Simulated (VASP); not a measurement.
# GaBiN2: pressure against volume, fitted and tested on a withheld row

System: GaBiN2, 1 Bi, 1 Ga and 2 N in the cell, space group P3m1. It takes the structure of a Materials Project entry for InGaN2 (space group 156 there), with some of its atoms replaced by other elements, volume scaled by an estimate. From the study “GaBiN2 with BLYP + D3(BJ): from relaxation to properties”.

Method: BLYP with D3(BJ); plane waves and PAW (Bi_d, Ga_d, N); invented cell (VASP 6.6.1). Settings shared by all rows: PAW datasets (Bi_d, Ga_d, N), PAW release PBE 64, 9×9×4 k-mesh, ENCUT 520 eV, ISMEAR 0, SIGMA 0.05 eV. The other levels ran on the cell relaxed with BLYP + D3(BJ), and without spin-orbit coupling unless named. Spin-orbit coupling is left out, and with elements this heavy it would split and shift bands near the edges, and it can change the kind of a small gap. The k-sampling is coarse for a metal, so the Fermi level, pressures and the shape of the cell carry errors. All values are for a static lattice at zero temperature.

Each row is one run; the cell is scaled evenly and the fractional positions agree within 0.0002.

Computed values, one withheld:

| volume (Å³/atom) | pressure (GPa) |
| --- | --- |
| 15.001 | 8.17 |
| 15.32 | 5.17 |
| 15.639 | 2.48 |
| 15.958 | -0.04 |
| 16.278 | -2.23 |
| 16.597 | ? |
| 16.916 | -5.95 |

What pressure should the row at volume = 16.597 Å³/atom hold? Fit a suitable law to the other rows.

**Law.** The bulk modulus is B = −dP/d ln V, and it changes with volume, so the pressure is fitted as a parabola in u = ln(V/15.958). In symbols, P = c0 + c1 u + c2 u², with pressure in GPa.

**Fit.** Least squares on 6 rows gives c0 = -0.012351, c1 = -116.708 and c2 = 253.79.

| volume (Å³/atom) | u | computed | fit | computed − fit |
| --- | --- | --- | --- | --- |
| 15.001 | -0.061843 | 8.17 | 8.176 | -0.006 |
| 15.32 | -0.040801 | 5.17 | 5.172 | -0.002 |
| 15.639 | -0.020192 | 2.48 | 2.448 | 0.032 |
| 15.958 | 0 | -0.04 | -0.012 | -0.028 |
| 16.278 | 0.019854 | -2.23 | -2.229 | -0.001 |
| 16.916 | 0.0583 | -5.95 | -5.954 | 0.004 |

At V = 15.958, where u = 0, the slope gives B = −dP/d ln V = 117 GPa. The fit crosses zero pressure at u = -1.1e-4, V = 15.96 Å³/atom.

Shape and fractional positions are held, so this modulus can lie above that of a cell free to relax.

**Prediction.** At volume = 16.597 Å³/atom, u = 0.039262, so the law predicts -4.203 GPa. The computed value is -4.19 GPa, 0.013 above the prediction (0.3 % of it). The row lies between fitted rows, so this is an interpolation. The miss is smaller than the rms residual of the fit, 0.018.

Measured cost of this study's runs, whether or not they are used above (VASP, SCF, BLYP+D3(BJ), GaBiN2, 4 atoms, k-mesh 9×9×4, cutoff 520 eV): 7 runs, 55 to 66 s each, on 2 MPI ranks of AMD EPYC 7R43 (Zen 3), shared host.

[Hosts, paths, dates, database ids (printed as entryN), source tags and the programs' standing remarks are cut or masked in the printed files.]

[A measured line is paired with the nearest computed mode of its activity, which favours agreement.]

[In band tables of VASP the shares of atoms and orbitals are scaled to a sum of 1 inside the atoms' spheres.]
